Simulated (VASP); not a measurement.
# K2InGaCl6 (Fm-3m) in VASP: single point with PBEsol

Aim: the single point of K2InGaCl6 with PBEsol.

Everything below comes from runs of VASP 6.6.1. Logs are shortened: lines on timing, memory, paths and dates and some standing lists are left out, and cuts for length are marked.

## (1) The structure

The structure is cubic, space group Fm-3m (No. 225). Conventional cell: a = 10.747 Å, b = 10.747 Å, c = 10.747 Å, α = 90.00°, β = 90.00°, γ = 90.00°. K (site symmetry -43m) is surrounded by 12 Cl at 3.80 Å. Around In (site symmetry m-3m) lie 6 Cl at 2.55 Å. Ga (site symmetry m-3m) has 6 Cl at 2.82 Å as nearest neighbours. Around Cl (site symmetry 4mm) lie 1 In at 2.55 Å and 1 Ga at 2.82 Å.

The cell comes from a database or a generator and needn't be the stable form of this composition.

## (2) Single point, PBEsol

INCAR reads:

```
PREC     = Accurate       # precision mode
ENCUT    = 520            # plane-wave cutoff, eV
EDIFF    = 1E-6           # SCF threshold, eV
ISMEAR   = 0              # smearing method
SIGMA    = 0.01           # smearing width, eV
LREAL    = F              # projectors in reciprocal space
LASPH    = T              # aspherical terms in the spheres
NELM     = 80             # most SCF steps
ALGO     = Normal         # electronic algorithm
ISIF     = 2              # what is computed and relaxed
LWAVE    = F              # write WAVECAR
LCHARG   = F              # write CHGCAR
GGA      = PS             # functional
NBANDS   = 54             # bands
```

KPOINTS reads:

```
regular mesh
0
Gamma
  4 4 4
```

POSCAR reads:

```
K2InGaCl6
1.0
    0.0000000000      5.3732730000      5.3732730000
    5.3732730000      0.0000000000      5.3732730000
    5.3732730000      5.3732730000      0.0000000000
K In Ga Cl
2 1 1 6
Direct
    0.7500000000      0.7500000000      0.7500000000
    0.2500000000      0.2500000000      0.2500000000
    0.5000000000      0.5000000000      0.5000000000
    0.0000000000      0.0000000000      0.0000000000
    0.7374570000      0.2625430000      0.2625430000
    0.2625430000      0.2625430000      0.7374570000
    0.2625430000      0.7374570000      0.7374570000
    0.2625430000      0.7374570000      0.2625430000
    0.7374570000      0.2625430000      0.7374570000
    0.7374570000      0.7374570000      0.2625430000
```

Potentials or basis: VASP PAW PBE potentials, release 64 (K_sv, In_d, Ga_d, Cl).

Run with:

```sh
> cat potpaw_PBE.64/K_sv/POTCAR potpaw_PBE.64/In_d/POTCAR potpaw_PBE.64/Ga_d/POTCAR potpaw_PBE.64/Cl/POTCAR > POTCAR
> mpirun -np 1 vasp_std > vasp.out
```

OUTCAR:

```text
PREC = Accurate
   ENCUT = 520
   EDIFF = 1E-6
   ISMEAR = 0
   LREAL = F
   LASPH = T
   NELM = 80
   ISIF = 2
   GGA = PS

 ion  position               nearest neighbor table
   1  0.750  0.750  0.750-
   2  0.250  0.250  0.250-
   3  0.500  0.500  0.500-   5 2.55   6 2.55   7 2.55   8 2.55   9 2.55  10 2.55
   4  0.000  0.000  0.000-
   5  0.737  0.263  0.263-   3 2.55
   6  0.263  0.263  0.737-   3 2.55
   7  0.263  0.737  0.737-   3 2.55
   8  0.263  0.737  0.263-   3 2.55
   9  0.737  0.263  0.737-   3 2.55
  10  0.737  0.737  0.263-   3 2.55

  LATTYP: Found a face centered cubic cell.
 ALAT       =    10.7465460000

  Lattice vectors:

 A1 = (   0.0000000000,   5.3732730000,   5.3732730000)
 A2 = (   5.3732730000,   0.0000000000,   5.3732730000)
 A3 = (   5.3732730000,   5.3732730000,   0.0000000000)

Analysis of symmetry for initial positions (statically):
=====================================================================
 Subroutine PRICEL returns:
 Original cell was already a primitive cell.

 Routine SETGRP: Setting up the symmetry group for a
 face centered cubic supercell.

 Subroutine GETGRP returns: Found 48 space group operations
 (whereof 48 operations were pure point group operations)
 out of a pool of 48 trial point group operations.

The static configuration has the point symmetry O_h .

Analysis of symmetry for dynamics (positions and initial velocities):
=====================================================================
 Subroutine PRICEL returns:
 Original cell was already a primitive cell.

 Routine SETGRP: Setting up the symmetry group for a
 face centered cubic supercell.

 Subroutine GETGRP returns: Found 48 space group operations
 (whereof 48 operations were pure point group operations)
 out of a pool of 48 trial point group operations.

The dynamic configuration has the point symmetry O_h .

 Subroutine INISYM returns: Found 48 space group operations
 (whereof 48 operations are pure point group operations),
 and found     1 'primitive' translations

----------------------------------------------------------------------------------------

                                     Primitive cell

  volume of cell :     310.2750

  direct lattice vectors                    reciprocal lattice vectors
     0.000000000  5.373273000  5.373273000    -0.093053154  0.093053154  0.093053154
     5.373273000  0.000000000  5.373273000     0.093053154 -0.093053154  0.093053154
     5.373273000  5.373273000  0.000000000     0.093053154  0.093053154 -0.093053154

  length of vectors
     7.598955551  7.598955551  7.598955551     0.161172791  0.161172791  0.161172791

  position of ions in fractional coordinates (direct lattice)
     0.750000000  0.750000000  0.750000000
     0.250000000  0.250000000  0.250000000
     0.500000000  0.500000000  0.500000000
     0.000000000  0.000000000  0.000000000
     0.737457000  0.262543000  0.262543000
     0.262543000  0.262543000  0.737457000
     0.262543000  0.737457000  0.737457000
     0.262543000  0.737457000  0.262543000
     0.737457000  0.262543000  0.737457000
     0.737457000  0.737457000  0.262543000

  ion indices of the primitive-cell ions
   primitive index   ion index
                 1           1
                 2           2
                 3           3
                 4           4
                 5           5
                 6           6
                 7           7
                 8           8
                 9           9
                10          10

----------------------------------------------------------------------------------------

 KPOINTS: regular mesh

Automatic generation of k-mesh.
 Grid dimensions read from file:
 generate k-points for:    4    4    4

 Generating k-lattice:

  Cartesian coordinates                     Fractional coordinates (reciprocal lattice)
    -0.023263289  0.023263289  0.023263289     0.250000000  0.000000000  0.000000000
     0.023263289 -0.023263289  0.023263289     0.000000000  0.250000000  0.000000000
     0.023263289  0.023263289 -0.023263289     0.000000000  0.000000000  0.250000000

  Length of vectors
     0.040293198  0.040293198  0.040293198

  Shift w.r.t. Gamma in fractional coordinates (k-lattice)
     0.000000000  0.000000000  0.000000000

 Subroutine IBZKPT returns following result:
 ===========================================

 Found      8 irreducible k-points:

 Following reciprocal coordinates:
            Coordinates               Weight
  0.000000  0.000000  0.000000      1.000000
  0.250000  0.000000  0.000000      8.000000
  0.500000  0.000000  0.000000      4.000000
  0.250000  0.250000  0.000000      6.000000
  0.500000  0.250000  0.000000     24.000000
 -0.250000  0.250000  0.000000     12.000000
  0.500000  0.500000  0.000000      3.000000
 -0.250000  0.500000  0.250000      6.000000
   k-points           NKPTS =      8   k-points in BZ     NKDIM =      8   number of bands    NBANDS=     54
   number of dos      NEDOS =    301   number of ions     NIONS =     10
   total plane-waves  NPLWV = 216000
   dimension x,y,z NGX =    60 NGY =   60 NGZ =   60
   dimension x,y,z NGXF=   120 NGYF=  120 NGZF=  120
   ions per type =               2   1   1   6
   NGX,Y,Z   is equivalent  to a cutoff of  13.13, 13.13, 13.13 a.u.
   NGXF,Y,Z  is equivalent  to a cutoff of  26.25, 26.25, 26.25 a.u.
 SYSTEM =  unknown system
   PREC   = accura    normal or accurate (medium, high low for compatibility)
   ISTART =      0    job   : 0-new  1-cont  2-samecut
   ICHARG =      2    charge: 1-file 2-atom 10-const
   ISPIN  =      1    spin polarized calculation?
   LNONCOLLINEAR =      F non collinear calculations
   LSORBIT =      F    spin-orbit coupling
   LASPH  =      T    aspherical Exc in radial PAW
   ENCUT  =  520.0 eV  38.22 Ry    6.18 a.u.  14.13 14.13 14.13*2*pi/ulx,y,z
   NELM   =     80;   NELMIN=  2; NELMDL= -5     # of ELM steps
   EDIFF  = 0.1E-05   stopping-criterion for ELM
   LREAL  =      F    real-space projection
   EDIFFG = 0.1E-04   stopping-criterion for IOM
   NSW    =      0    number of steps for IOM
   IBRION =     -1    ionic relax: 0-MD 1-quasi-New 2-CG
   NFREE  =      0    steps in history (QN), initial steepest desc. (CG)
   ISIF   =      2    stress and relaxation
   ISYM   =      2    0-nonsym 1-usesym 2-fastsym
   POTIM  = 0.5000    time-step for ionic-motion
   TEBEG  =    0.0;   TEEND  =   0.0 temperature during run
   PSTRESS=    0.0 pullay stress
   NELECT =      86.0000    total number of electrons
   NUPDOWN=      -1.0000    fix difference up-down
   EMIN   =  10.00;   EMAX   =-10.00  energy-range for DOS
   EFERMI =   0.00;   METHOD = LEGACY
   ISMEAR =     0;   SIGMA  =   0.01  broadening in eV -4-tet -1-fermi 0-gaus
   EFERMI_NEDOS =   21; number of points for ismear=-14 and -15
   IALGO  =     38    algorithm
   IMIX   =      4    mixing-type and parameters
     AMIX     =   0.40;   BMIX     =  1.00
     AMIX_MAG =   1.60;   BMIX_MAG =  1.00
  volume/ion in A,a.u.               =      31.03       209.38
  Fermi-wavevector in a.u.,A,eV,Ry     =   1.067396  2.017085 15.501572  1.139333
  Thomas-Fermi vector in A             =   2.203011
   LORBIT       =      0    0 simple, 1 ext, 2 COOP (PROOUT), +10 PAW based schemes
   GGA     = PS    functional components
   LHFCALC =     F    Hartree Fock is set to
   AEXX    =    0.0000 exact exchange contribution
   IVDW    =     0    specifies the selected vdW correction
   LEPSILON=     F    determine dielectric tensor
   LRPA    =     F    only Hartree local field effects (RPA)
 non-spin polarized calculation
 Gauss-broadening in eV      SIGMA  =   0.01
  energy-cutoff  :      520.00
  volume of cell :      310.27
 maximum number of plane-waves:      8400
 NGX is ok and might be reduce to    60
   NGX = 29   NGY = 29   NGZ = 29

 number of electron      86.0000003 magnetization

 Free energy of the ion-electron system (eV)
  ---------------------------------------------------
  ext. energy  EPLUGINS =         0.00000000
  ---------------------------------------------------
  free energy    TOTEN  =       -33.98636439 eV

  energy without entropy =      -33.98636439  energy(sigma->0) =      -33.98636439

 E-fermi :   0.7879     XC(G=0):  -7.8449

 val. band max:        0.7369829560   @ k =   0.5000   0.5000   0.0000
 cond. band min:       2.1780273722   @ k =   0.5000   0.0000   0.0000
 fundamental gap:      1.4410444162
 Fermi energy:         0.7879109586

 k-point     1 :       0.0000    0.0000    0.0000
  band No.  band energies     occupation
      1     -28.9996      2.00000
      2     -28.9991      2.00000
      3     -14.2489      2.00000
      4     -14.2489      2.00000
      5     -14.1209      2.00000
      6     -13.6146      2.00000
[... 46 lines left out ...]
     53       7.0325      0.00000
     54       7.0326      0.00000

 k-point     2 :       0.2500    0.0000    0.0000
  band No.  band energies     occupation
      1     -28.9995      2.00000
      2     -28.9992      2.00000
      3     -14.2514      2.00000
      4     -14.2514      2.00000
      5     -14.0802      2.00000
      6     -13.6763      2.00000
[... 46 lines left out ...]
     53       7.2591      0.00000
     54       7.2592      0.00000
[... 283 lines left out ...]
     53       7.6260      0.00000
     54       7.6582      0.00000

 k-point     8 :      -0.2500    0.5000    0.2500
  band No.  band energies     occupation
      1     -28.9994      2.00000
      2     -28.9994      2.00000
      3     -14.2887      2.00000
      4     -14.2516      2.00000
      5     -14.0208      2.00000
      6     -13.6804      2.00000
[... 46 lines left out ...]
     53       7.5516      0.00000
     54       7.5546      0.00000

------------------------ aborting loop because EDIFF is reached ----------------------------------------

  FORCE on cell =-STRESS in cart. coord.  units (eV):
  Direction    XX          YY          ZZ          XY          YZ          ZX
  --------------------------------------------------------------------------------------
  -------------------------------------------------------------------------------------
  Total       -2.7043885     -2.7043885     -2.7043885     -0.0000000     -0.0000000     -0.0000000
  in kB      -13.9647430    -13.9647430    -13.9647430     -0.0000000     -0.0000000     -0.0000000
  external PRESSURE =     -13.9647430 kB  Pullay stress =       0.0000000 kB

 VOLUME and BASIS-vectors are now :
 -----------------------------------------------------------------------------
  energy-cutoff  :      520.00
  volume of cell :      310.27
      direct lattice vectors                 reciprocal lattice vectors
     0.000000000  5.373273000  5.373273000    -0.093053154  0.093053154  0.093053154
     5.373273000  0.000000000  5.373273000     0.093053154 -0.093053154  0.093053154
     5.373273000  5.373273000  0.000000000     0.093053154  0.093053154 -0.093053154

 POSITION                                       TOTAL-FORCE (eV/Angst)
 -----------------------------------------------------------------------------------
      8.05991      8.05991      8.05991         0.000000      0.000000      0.000000
      2.68664      2.68664      2.68664        -0.000000      0.000000      0.000000
      5.37327      5.37327      5.37327         0.000000      0.000000      0.000000
      0.00000      0.00000      0.00000         0.000000      0.000000      0.000000
      2.82143      5.37327      5.37327         0.078741      0.000000      0.000000
      5.37327      5.37327      2.82143         0.000000      0.000000      0.078741
      7.92512      5.37327      5.37327        -0.078741      0.000000      0.000000
      5.37327      2.82143      5.37327         0.000000      0.078741      0.000000
      5.37327      7.92512      5.37327         0.000000     -0.078741      0.000000
      5.37327      5.37327      7.92512         0.000000      0.000000     -0.078741
 -----------------------------------------------------------------------------------
    total drift:                                0.000000      0.000000      0.000000

  FREE ENERGIE OF THE ION-ELECTRON SYSTEM (eV)
  ---------------------------------------------------
  free  energy   TOTEN  =       -33.9863643868 eV

  energy  without entropy=      -33.9863643868  energy(sigma->0) =      -33.98636439
```

Wall time 2.3 min (1 thread of Intel Xeon Platinum 8559C (Emerald Rapids), shared host); peak memory 0.58 GiB.

What came out:

- Free energy: -33.9864 eV
- Pressure: -1.4 GPa
- Largest force: 0.079 eV/Å
- Band gap on the k mesh: 1.44 eV, indirect (least direct gap 2.12 eV)

Forces on the atoms (eV/Å):
```
K    0.000  0.000  0.000
K    0.000  0.000  0.000
In   0.000  0.000  0.000
Ga   0.000  0.000  0.000
Cl   0.079  0.000  0.000
Cl   0.000  0.000  0.079
Cl  -0.079  0.000  0.000
Cl   0.000  0.079  0.000
Cl   0.000 -0.079  0.000
Cl   0.000  0.000 -0.079
```

Levels at points of the mesh, in eV from the valence-band top:
```csv
k point,band 41,band 42,band 43,band 44,band 45,band 46
"(0.00, 0.00, 0.00)",-1.59,-1.59,-1.59,3.37,3.46,3.46
"(0.50, 0.00, 0.00)",-1.80,-1.78,-0.67,1.44,4.62,4.82
"(0.50, 0.50, 0.00)",-2.10,-1.60,0.00,2.73,4.07,4.07
```

Caveat: the PAW data sets were made with another functional, which shifts forces and pressure a little; spin-orbit coupling is left out, which moves the levels of the heavy elements.
